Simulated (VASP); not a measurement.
# BiPbIO2: what each functional gives, and what it costs, part 2 of 4

Aim: the band gap of BiPbIO2 at many levels of theory on one cell, with the cost of each. LASPH is on for some levels and off for others; the table marks which. The start is a computed cell from the Materials Project.

VASP 6.6.1, plane waves and PAW; the level of theory is named at each step.

Still holding for the runs below: Spin-orbit coupling is off here; with elements this heavy it splits and shifts levels by tenths of an eV or more.

So far, least gap on mesh and path (eV): step 2 (bands, level LDA) 1.65.

**3. Bands with PBEsol**

This step: PBEsol; plane waves and PAW (Bi_d, Pb_d, I, O) (VASP 6.6.1).

PBEsol restores the gradient expansion of exchange and is tuned for the cells of solids.

Contents of INCAR:

```
SYSTEM = BiPbIO2
PREC = Accurate
ENCUT = 520
EDIFF = 1E-06
NELM = 100
ISMEAR = 0
SIGMA = 0.02
LREAL = .FALSE.
ALGO = Normal
GGA = PS
NBANDS = 39
LORBIT = 11
LWAVE = .FALSE.
LCHARG = .FALSE.
KPAR = 8
```

Contents of POSCAR:

```
BiPbIO2
1.0
   -2.0367310000      2.0367310000      6.9416400000
    2.0367310000     -2.0367310000      6.9416400000
    2.0367310000      2.0367310000     -6.9416400000
Bi Pb I O
1 1 1 2
Direct
    0.3342220000      0.3342220000      0.0000000000
    0.6595680000      0.6595680000      0.0000000000
    0.9933470000      0.9933470000      0.0000000000
    0.7564310000      0.2564310000      0.5000000000
    0.2564310000      0.7564310000      0.5000000000
```

Contents of KPOINTS:

```
Automatic mesh
0
Gamma
5 5 5
0 0 0
```

Contents of KPOINTS_OPT:

```
Line mode
16
Line-mode
Reciprocal
  0.00000000   0.00000000   0.00000000 GAMMA
 -0.50000000   0.50000000   0.00000000 X

 -0.50000000   0.50000000   0.00000000 X
 -0.50000000   0.50000000  -0.04304405 Y

 -0.50000000   0.50000000  -0.04304405 Y
 -0.27152203   0.27152203  -0.27152203 S

 -0.27152203   0.27152203  -0.27152203 S
  0.00000000   0.00000000   0.00000000 GAMMA

  0.00000000   0.00000000   0.00000000 GAMMA
  0.50000000   0.50000000  -0.50000000 Z

  0.50000000   0.50000000  -0.50000000 Z
  0.27152203   0.72847797  -0.72847797 S1

  0.27152203   0.72847797  -0.72847797 S1
  0.00000000   0.50000000  -0.50000000 N

  0.00000000   0.50000000  -0.50000000 N
 -0.25000000   0.75000000  -0.25000000 P

 -0.25000000   0.75000000  -0.25000000 P
  0.04304405   0.95695595  -0.50000000 Y1

  0.04304405   0.95695595  -0.50000000 Y1
  0.50000000   0.50000000  -0.50000000 Z

 -0.50000000   0.50000000   0.00000000 X
 -0.25000000   0.75000000  -0.25000000 P
```

The projector-augmented-wave data sets are Bi_d, Pb_d, I and O (PBE family, release 64).

The run is started by

```bash
> mpirun -np 8 vasp_std
```

Output:

```text
[banner, memory and clock lines left out]
running    8 mpi-ranks, on    1 nodes
 distrk:  each k-point on    1 cores,    8 groups
 distr:  one band on    1 cores,    1 groups

 POSCAR found type information on POSCAR BiPbI O
 POSCAR found :  4 types and       5 ions
 [... a notice as in an earlier step ...]

 [... a notice as in an earlier step ...]

 LDA part: xc-table for (Slater+PW92), standard interpolation
 POSCAR, INCAR and KPOINTS ok, starting setup
 FFT: planning ... GRIDC
 FFT: planning ... GRID_SOFT
 FFT: planning ... GRID
 WAVECAR not read
 entering main loop
       N       E                     dE             d eps       ncg     rms          rms(c)
DAV:   1     0.538771583104E+03    0.53877E+03   -0.22093E+04  1404   0.135E+03
DAV:   2     0.453609129182E+02   -0.49341E+03   -0.45470E+03  1426   0.397E+02
DAV:   3    -0.263282511737E+02   -0.71689E+02   -0.68872E+02  1718   0.157E+02
DAV:   4    -0.299331748847E+02   -0.36049E+01   -0.35847E+01  1681   0.372E+01
DAV:   5    -0.300860971160E+02   -0.15292E+00   -0.15290E+00  1969   0.801E+00    0.116E+01
DAV:   6    -0.263004313603E+02    0.37857E+01   -0.10509E+01  2128   0.366E+01    0.578E+00
DAV:   7    -0.260718511763E+02    0.22858E+00   -0.22333E+00  1785   0.930E+00    0.276E+00
DAV:   8    -0.260443663635E+02    0.27485E-01   -0.55963E-01  1651   0.358E+00    0.904E-01
DAV:   9    -0.260356897532E+02    0.86766E-02   -0.19097E-02  2129   0.134E+00    0.325E-01
DAV:  10    -0.260368791862E+02   -0.11894E-02   -0.70653E-03  1803   0.644E-01    0.155E-01
DAV:  11    -0.260367070575E+02    0.17213E-03   -0.10363E-03  2201   0.235E-01    0.389E-02
DAV:  12    -0.260367210305E+02   -0.13973E-04   -0.16948E-04  1789   0.807E-02    0.281E-02
DAV:  13    -0.260367196385E+02    0.13920E-05   -0.26885E-05  2065   0.275E-02    0.755E-03
DAV:  14    -0.260367199912E+02   -0.35264E-06   -0.14704E-06  1324   0.960E-03
   1 F= -.26036720E+02 E0= -.26036720E+02  d E =-.842602E-12
 Start KPOINTS_OPT (optional k-point list driver)
k-point batch [1-18\176]
       N       E                     dE             ncg
DAV:   1     0.430863350693E+04   -0.13776E+05     1418
DAV:   2    -0.436455779778E+04   -0.86732E+04     1434
DAV:   3    -0.559617820648E+04   -0.12316E+04     1692
DAV:   4    -0.565902584844E+04   -0.62848E+02     1657
DAV:   5    -0.566163750306E+04   -0.26117E+01     2052
DAV:   6    -0.566170318335E+04   -0.65680E-01     1817
DAV:   7    -0.566170574802E+04   -0.25647E-02     2100
DAV:   8    -0.566170577677E+04   -0.28752E-04     1769
DAV:   9    -0.566170577740E+04   -0.62966E-06     1108
[...]
k-point batch [163-176\176]
       N       E                     dE             ncg
DAV:   1     0.728006721713E+04   -0.20400E+05     1092
DAV:   2     0.666227947210E+03   -0.66138E+04     1108
DAV:   3    -0.273344319186E+03   -0.93957E+03     1357
DAV:   4    -0.319002473751E+03   -0.45658E+02     1288
DAV:   5    -0.320955982439E+03   -0.19535E+01     1642
DAV:   6    -0.320998000197E+03   -0.42018E-01     1384
DAV:   7    -0.320999561208E+03   -0.15610E-02     1650
DAV:   8    -0.320999584970E+03   -0.23762E-04     1376
DAV:   9    -0.320999585501E+03   -0.53154E-06      834
```

The job ended after 5.9 min (8 MPI ranks of AMD EPYC 7R43, shared host; peak memory 3.4 GiB; 47 min of CPU time).

From OUTCAR (step 3):

```text
The static configuration has the point symmetry C_4v.

 Found     18 irreducible k-points:

   NELECT =      48.0000    total number of electrons

 E-fermi :   4.6134

 k-point     1 :       0.0000    0.0000    0.0000
  band No.  band energies     occupation
    ...
     20       3.0502      2.00000
     21       3.0502      2.00000
     22       4.0378      2.00000
     23       4.0378      2.00000
     24       4.0812      2.00000
     25       6.2325      0.00000
     26       8.9661      0.00000
     27       9.6654      0.00000
     28       9.6654      0.00000
     29      10.6072      0.00000
    ...

 k-point     2 :       0.2000    0.0000    0.0000
  band No.  band energies     occupation
    ...
     20       2.8163      2.00000
     21       3.2345      2.00000
     22       3.7425      2.00000
     23       4.1852      2.00000
     24       4.2876      2.00000
     25       7.1693      0.00000
     26       8.4658      0.00000
     27       9.1044      0.00000
     28       9.5320      0.00000
     29      10.3229      0.00000
    ...

  Total       -2.5036455     -2.5036455     -2.0405994      0.0000000      0.0000000     -0.0000000
  in kB      -34.8252302    -34.8252302    -28.3843474      0.0000000      0.0000000     -0.0000000
  external PRESSURE =     -32.6782692 kB  Pullay stress =       0.0000000 kB

 POSITION                                       TOTAL-FORCE (eV/Angst)
 -----------------------------------------------------------------------------------
      0.00000      0.00000      4.64010         0.000000      0.000000     -0.333730
      0.00000      0.00000      9.15697         0.000000      0.000000      0.369763
      0.00000      0.00000     13.79091        -0.000000     -0.000000     -0.083752
     -0.00000      2.03673      3.56010        -0.000000     -0.000000      0.023860
      2.03673     -0.00000      3.56010        -0.000000     -0.000000      0.023860
 -----------------------------------------------------------------------------------
    total drift:                               -0.000000     -0.000000      0.000374

  FREE ENERGIE OF THE ION-ELECTRON SYSTEM (eV)
  ---------------------------------------------------
  free  energy   TOTEN  =       -26.0367199912 eV

  energy  without entropy=      -26.0367199912  energy(sigma->0) =      -26.03671999

 total charge
# of ion       s       p       d       tot
------------------------------------------
    1        1.607   0.897  10.006  12.510
    2        1.456   0.482   9.861  11.799
    3        1.507   2.773   0.010   4.290
    4        1.572   3.356   0.000   4.928
    5        1.572   3.356   0.000   4.928
--------------------------------------------------
tot          7.714  10.863  19.877  38.454

[... 8 parts as in an earlier step ...]

[... 5 further parts left out ...]
```

The PAW data sets were made with PBE, which is usual practice but a small mismatch for other functionals. At this level the cell is under a tension of 3.3 GPa, so at these settings it is away from equilibrium.

Numbers from this step:

| Property | Result |
| --- | --- |
| free energy (TOTEN) | -26.04 eV |
| Fermi energy | 4.613 eV |
| pressure | -3.268 GPa |
| least gap on mesh and path | 1.674 eV |
| least direct gap on mesh and path | 2.075 eV |

The electronic bands at the labelled points (eV, zero at the valence-band top; v1 is the highest filled band, c1 the lowest empty one):

| point | v4 | v3 | v2 | v1 | c1 | c2 | c3 | c4 |
| --- | --- | --- | --- | --- | --- | --- | --- | --- |
| Γ | -1.51 | -0.52 | -0.52 | -0.48 | 1.67 | 4.41 | 5.11 | 5.11 |
| 0.47 of the way | -1.12 | -1.10 | -0.66 | -0.26 | 2.42 | 3.95 | 4.17 | 5.02 |
| X | -1.70 | -1.19 | -0.95 | -0.62 | 1.97 | 3.65 | 4.13 | 4.27 |
| 0.47 of the way | -1.70 | -1.20 | -0.97 | -0.63 | 2.00 | 3.66 | 4.12 | 4.27 |
| Y | -1.68 | -1.24 | -1.04 | -0.66 | 2.11 | 3.72 | 4.10 | 4.28 |
| 0.53 of the way | -1.36 | -1.16 | -0.95 | -0.69 | 3.40 | 3.90 | 4.35 | 4.71 |
| S | -1.62 | -0.89 | -0.13 | -0.06 | 3.50 | 4.05 | 4.96 | 5.17 |
| 0.47 of the way | -1.14 | -0.77 | -0.37 | -0.26 | 3.10 | 3.75 | 4.37 | 4.96 |
| Γ | -1.51 | -0.52 | -0.52 | -0.48 | 1.67 | 4.41 | 5.11 | 5.11 |
| 0.47 of the way | -1.46 | -0.47 | -0.46 | -0.46 | 1.76 | 4.06 | 4.63 | 4.63 |
| Z | -1.34 | -0.41 | -0.39 | -0.39 | 1.78 | 3.83 | 4.25 | 4.25 |
| 0.53 of the way | -1.71 | -0.74 | -0.23 | -0.06 | 2.69 | 3.95 | 4.66 | 5.24 |
| S1 | -1.62 | -0.89 | -0.13 | -0.06 | 3.50 | 4.05 | 4.96 | 5.17 |
| 0.47 of the way | -1.46 | -0.94 | -0.17 | -0.05 | 3.44 | 4.11 | 4.94 | 5.11 |
| N | -1.28 | -1.04 | -0.19 | -0.06 | 3.41 | 4.12 | 4.92 | 5.07 |
| 0.47 of the way | -1.35 | -1.18 | -0.98 | -0.74 | 3.16 | 3.53 | 4.39 | 4.90 |
| P | -1.93 | -1.19 | -1.01 | -0.62 | 2.58 | 2.58 | 4.14 | 5.43 |
| 0.53 of the way | -1.78 | -1.21 | -0.99 | -0.63 | 2.15 | 3.24 | 4.13 | 4.72 |
| Y1 | -1.68 | -1.24 | -1.04 | -0.66 | 2.11 | 3.72 | 4.10 | 4.28 |
| 0.47 of the way | -1.42 | -1.13 | -1.03 | -0.17 | 2.98 | 4.32 | 4.55 | 5.15 |
| Z | -1.34 | -0.41 | -0.39 | -0.39 | 1.78 | 3.83 | 4.25 | 4.25 |
| jump to X | -1.70 | -1.19 | -0.95 | -0.62 | 1.97 | 3.65 | 4.13 | 4.27 |
| 0.53 of the way | -1.81 | -1.19 | -0.98 | -0.62 | 2.16 | 3.14 | 4.13 | 4.81 |
| P | -1.93 | -1.19 | -1.01 | -0.62 | 2.58 | 2.58 | 4.14 | 5.43 |

Of the projections kept (Bi, Pb, I, O), the largest for each band there; the rest of the weight can lie on other orbitals:

| point | v4 | v3 | v2 | v1 | c1 | c2 | c3 | c4 |
| --- | --- | --- | --- | --- | --- | --- | --- | --- |
| Γ | O 0.88 | I 0.90 | I 0.90 | O 0.65 | Bi 0.60 | Pb 0.50 | Bi 0.59 | Bi 0.59 |
| X | I 0.61 | O 0.96 | I 0.77 | O 0.98 | Bi 0.44 | Bi 0.49 | O 0.42 | O 0.45 |
| Y | I 0.63 | O 0.95 | I 0.77 | O 0.98 | Bi 0.43 | Bi 0.49 | O 0.42 | O 0.44 |
| S | O 0.56 | O 0.52 | O 0.49 | I 0.99 | O 0.45 | Bi 0.53 | Bi 0.69 | Bi 0.29 |
| Γ | O 0.88 | I 0.90 | I 0.90 | O 0.65 | Bi 0.60 | Pb 0.50 | Bi 0.59 | Bi 0.59 |
| Z | I 0.49 | O 0.53 | I 0.93 | I 0.93 | Bi 0.68 | Pb 0.64 | Bi 0.52 | Bi 0.52 |

Force by atom:

| atom | x (eV/Å) | y (eV/Å) | z (eV/Å) | size |
| --- | --- | --- | --- | --- |
| Bi1 | 0.000 | 0.000 | -0.334 | 0.334 |
| Pb2 | 0.000 | 0.000 | 0.370 | 0.370 |
| I3 | 0.000 | 0.000 | -0.084 | 0.084 |
| O4 | 0.000 | 0.000 | 0.024 | 0.024 |
| O5 | 0.000 | 0.000 | 0.024 | 0.024 |

The gap is 1.67 eV, indirect. Against LDA that is +0.02 eV; the cost is about the same.

**4. Bands with r2SCAN**

This step: r2SCAN; plane waves and PAW (Bi_d, Pb_d, I, O) (VASP 6.6.1).

r2SCAN adds the kinetic-energy density, costs more than a GGA and is run with LASPH.

Changes to INCAR since step 3:

```diff
@@ -9,3 +9,4 @@
 ALGO = Normal
-GGA = PS
+METAGGA = R2SCAN
+LASPH = .TRUE.
 NBANDS = 39
```

POSCAR is that of step 3.

KPOINTS is that of step 3.

KPOINTS_OPT is that of step 3.

The run is started by

```bash
> mpirun -np 8 vasp_std
```

Output:

```text
[banner, memory and clock lines left out]
running    8 mpi-ranks, on    1 nodes
[...]
[... a notice as in an earlier step ...]

 [... a notice as in an earlier step ...]

 LDA part: xc-table for (None), standard interpolation
 POSCAR, INCAR and KPOINTS ok, starting setup
[...]
entering main loop
       N       E                     dE             d eps       ncg     rms          rms(c)
DAV:   1     0.413337810941E+03    0.41334E+03   -0.22617E+04  1404   0.138E+03
DAV:   2    -0.963331953063E+02   -0.50967E+03   -0.46980E+03  1419   0.406E+02
DAV:   3    -0.170290274582E+03   -0.73957E+02   -0.71040E+02  1726   0.162E+02
DAV:   4    -0.174021089455E+03   -0.37308E+01   -0.37108E+01  1673   0.382E+01
[...]
DAV:  13    -0.157331739252E+03    0.10509E-05   -0.92647E-05  1931   0.530E-02    0.189E-02
DAV:  14    -0.157331750022E+03   -0.10770E-04   -0.15236E-05  1753   0.318E-02    0.129E-02
DAV:  15    -0.157331749985E+03    0.36424E-07   -0.24458E-06  1513   0.107E-02
   1 F= -.15733175E+03 E0= -.15733175E+03  d E =-.933759E-44
 Start KPOINTS_OPT (optional k-point list driver)
k-point batch [1-18\176]
       N       E                     dE             ncg
DAV:   1     0.426741317287E+04   -0.13817E+05     1418
DAV:   2    -0.476125742018E+04   -0.90287E+04     1434
DAV:   3    -0.604842345139E+04   -0.12872E+04     1685
DAV:   4    -0.611244799634E+04   -0.64025E+02     1664
DAV:   5    -0.611522733336E+04   -0.27793E+01     2132
DAV:   6    -0.611527868129E+04   -0.51348E-01     1832
DAV:   7    -0.611528052409E+04   -0.18428E-02     2124
DAV:   8    -0.611528055189E+04   -0.27800E-04     1832
DAV:   9    -0.611528055254E+04   -0.64982E-06     1092
[...]
k-point batch [163-176\176]
       N       E                     dE             ncg
DAV:   1     0.724362197757E+04   -0.20436E+05     1092
DAV:   2     0.349135324641E+03   -0.68945E+04     1116
DAV:   3    -0.626198881118E+03   -0.97533E+03     1348
DAV:   4    -0.672007288233E+03   -0.45808E+02     1296
DAV:   5    -0.674041525183E+03   -0.20342E+01     1672
DAV:   6    -0.674084519295E+03   -0.42994E-01     1424
DAV:   7    -0.674085470994E+03   -0.95170E-03     1664
DAV:   8    -0.674085495337E+03   -0.24342E-04     1416
DAV:   9    -0.674085495868E+03   -0.53076E-06      921
```

Elapsed: 24 min, on 8 MPI ranks; peak memory 4.2 GiB.

From OUTCAR (step 4):

```text
  Total       -1.4971943     -1.4971943     -1.0613777      0.0000000      0.0000000      0.0000000
  in kB      -20.8256858    -20.8256858    -14.7635614      0.0000000      0.0000000      0.0000000
  external PRESSURE =     -18.8049776 kB  Pullay stress =       0.0000000 kB

 POSITION                                       TOTAL-FORCE (eV/Angst)
 -----------------------------------------------------------------------------------
      0.00000      0.00000      4.64010        -0.000000     -0.000000     -0.468554
      0.00000      0.00000      9.15697         0.000000      0.000000      0.378633
      0.00000      0.00000     13.79091         0.000000      0.000000     -0.053687
     -0.00000      2.03673      3.56010         0.000000      0.000000      0.071804
      2.03673     -0.00000      3.56010         0.000000      0.000000      0.071804
 -----------------------------------------------------------------------------------
    total drift:                                0.000001      0.000001     -0.000610

  FREE ENERGIE OF THE ION-ELECTRON SYSTEM (eV)
  ---------------------------------------------------
  free  energy   TOTEN  =      -157.3317499854 eV

  energy  without entropy=     -157.3317499854  energy(sigma->0) =     -157.33174999

[... 2 parts as in an earlier step ...]

[... 1 further part left out ...]
[key lines of the parts left out:]
E-fermi :   4.6089
```

The electronic bands at the labelled points (eV, zero at the valence-band top; v1 is the highest filled band, c1 the lowest empty one):

| point | v4 | v3 | v2 | v1 | c1 | c2 | c3 | c4 |
| --- | --- | --- | --- | --- | --- | --- | --- | --- |
| Γ | -1.60 | -0.55 | -0.55 | -0.45 | 2.11 | 4.89 | 5.61 | 5.61 |
| 0.47 of the way | -1.20 | -1.17 | -0.68 | -0.28 | 2.85 | 4.42 | 4.68 | 5.57 |
| X | -1.77 | -1.26 | -1.02 | -0.73 | 2.43 | 4.13 | 4.64 | 4.73 |
| 0.47 of the way | -1.76 | -1.27 | -1.04 | -0.74 | 2.46 | 4.14 | 4.63 | 4.74 |
| Y | -1.74 | -1.30 | -1.10 | -0.77 | 2.56 | 4.19 | 4.61 | 4.75 |
| 0.53 of the way | -1.43 | -1.22 | -0.99 | -0.70 | 3.84 | 4.37 | 4.85 | 5.20 |
| S | -1.66 | -0.95 | -0.14 | -0.10 | 4.02 | 4.50 | 5.45 | 5.67 |
| 0.47 of the way | -1.22 | -0.80 | -0.39 | -0.30 | 3.50 | 4.30 | 4.90 | 5.45 |
| Γ | -1.60 | -0.55 | -0.55 | -0.45 | 2.11 | 4.89 | 5.61 | 5.61 |
| 0.47 of the way | -1.48 | -0.50 | -0.50 | -0.45 | 2.19 | 4.55 | 5.12 | 5.12 |
| Z | -1.35 | -0.43 | -0.43 | -0.40 | 2.22 | 4.35 | 4.73 | 4.73 |
| 0.53 of the way | -1.78 | -0.79 | -0.27 | -0.07 | 3.09 | 4.49 | 5.15 | 5.76 |
| S1 | -1.66 | -0.95 | -0.14 | -0.10 | 4.02 | 4.50 | 5.45 | 5.67 |
| 0.47 of the way | -1.50 | -1.01 | -0.18 | -0.10 | 3.96 | 4.55 | 5.42 | 5.62 |
| N | -1.31 | -1.12 | -0.20 | -0.10 | 3.93 | 4.57 | 5.41 | 5.58 |
| 0.47 of the way | -1.42 | -1.23 | -1.04 | -0.77 | 3.62 | 4.00 | 4.87 | 5.41 |
| P | -1.96 | -1.26 | -1.07 | -0.73 | 3.03 | 3.03 | 4.65 | 5.94 |
| 0.53 of the way | -1.84 | -1.27 | -1.06 | -0.74 | 2.61 | 3.70 | 4.63 | 5.21 |
| Y1 | -1.74 | -1.30 | -1.10 | -0.77 | 2.56 | 4.19 | 4.61 | 4.75 |
| 0.47 of the way | -1.46 | -1.16 | -1.13 | -0.18 | 3.41 | 4.79 | 5.07 | 5.69 |
| Z | -1.35 | -0.43 | -0.43 | -0.40 | 2.22 | 4.35 | 4.73 | 4.73 |
| jump to X | -1.77 | -1.26 | -1.02 | -0.73 | 2.43 | 4.13 | 4.64 | 4.73 |
| 0.53 of the way | -1.87 | -1.26 | -1.05 | -0.73 | 2.62 | 3.60 | 4.64 | 5.30 |
| P | -1.96 | -1.26 | -1.07 | -0.73 | 3.03 | 3.03 | 4.65 | 5.94 |

Of the projections kept (Bi, Pb, I, O), the largest for each band there; the rest of the weight can lie on other orbitals:

| point | v4 | v3 | v2 | v1 | c1 | c2 | c3 | c4 |
| --- | --- | --- | --- | --- | --- | --- | --- | --- |
| Γ | O 0.89 | I 0.92 | I 0.92 | O 0.62 | Bi 0.64 | Pb 0.54 | Bi 0.61 | Bi 0.61 |
| X | I 0.63 | O 0.96 | I 0.76 | O 0.98 | Bi 0.45 | Bi 0.51 | O 0.40 | Pb 0.42 |
| Y | I 0.64 | O 0.95 | I 0.77 | O 0.98 | Bi 0.44 | Bi 0.52 | O 0.40 | Pb 0.44 |
| S | O 0.55 | O 0.52 | O 0.47 | I 0.99 | O 0.42 | Bi 0.56 | Bi 0.70 | Bi 0.30 |
| Γ | O 0.89 | I 0.92 | I 0.92 | O 0.62 | Bi 0.64 | Pb 0.54 | Bi 0.61 | Bi 0.61 |
| Z | I 0.49 | I 0.93 | I 0.93 | O 0.51 | Bi 0.73 | Pb 0.69 | Bi 0.53 | Bi 0.53 |

The gap is 2.11 eV, indirect. Against LDA that is +0.45 eV; this run took 4.1 times the core time.

(Continued in part 3 of 4.)

[Lines on the potential files, build, host, timing and source positions are cut from VASP's logs without a mark.]

[Logs are printed without paths, hosts, clocks, repeated set-up lines and the standing remarks that a program may print on its own settings, such as how far it seeks lower states.]

[Hosts, paths, dates, database ids (printed as entryN), source tags and the programs' standing remarks are cut or masked in the printed files.]

[A measured line is paired with the nearest computed mode of its activity, which favours agreement.]

[In band tables of VASP the shares of atoms and orbitals are scaled to a sum of 1 inside the atoms' spheres.]
